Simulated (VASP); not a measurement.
**Results of a VASP single-point calculation on Cs3Bi (strained database structure)**

POSCAR

```
Cs Bi
 1.0000000000000000
     0.0000000000000000    4.8049886616000004    4.8049886616000004
     4.8049886616000004    0.0000000000000000    4.8049886616000004
     4.8049886616000004    4.8049886616000004    0.0000000000000000
 Cs  Bi
   3   1
Cartesian
  2.4024943308000002  2.4024943308000002  2.4024943308000002
  7.2074829924000010  7.2074829924000010  7.2074829924000010
  4.8049886616000004  4.8049886616000004  4.8049886616000004
  0.0000000000000000  0.0000000000000000  0.0000000000000000
```

```
gap between bands v and c : 0.13 eV
least direct gap          : 0.44 eV
```

Band v is the last that the valence electrons fill when counted band by band, and c is the next. Levels in eV from the top of v:

| point | v−1 | v | c | c+1 |
| --- | --- | --- | --- | --- |
| Γ | -0.31 | -0.31 | 0.13 | 1.27 |
| X | 0.00 | 0.00 | 1.14 | 1.28 |
| K | -0.34 | -0.16 | 1.42 | 1.63 |
| L | -0.37 | -0.37 | 2.18 | 2.26 |
| W | -0.50 | -0.16 | 1.42 | 2.05 |

Which of these levels of theory gave these results?
A. PBE with spin–orbit coupling
B. HSE06
C. PBE0
D. PBEsol
E. LDA
F. PBE
G. r²SCAN

F.

The INCAR was:

```
GGA = PE
NELM = 120
EDIFF = 1E-7
ENCUT = 520
LASPH = .TRUE.
IBRION = -1
ISIF = 2
SIGMA = 0.02
LCHARG = .FALSE.
NBANDS = 29
LWAVE = .FALSE.
NSW = 0
ISMEAR = -1
LREAL = .FALSE.
PREC = Accurate
```

Cost: the PBE single point behind this (4 atoms in its input) took 3.5 min of wall time on one MPI rank of Intel Xeon Platinum 8488C. Launch command: `mpirun -np 1 vasp_std`. The host was shared, so the time is rough.
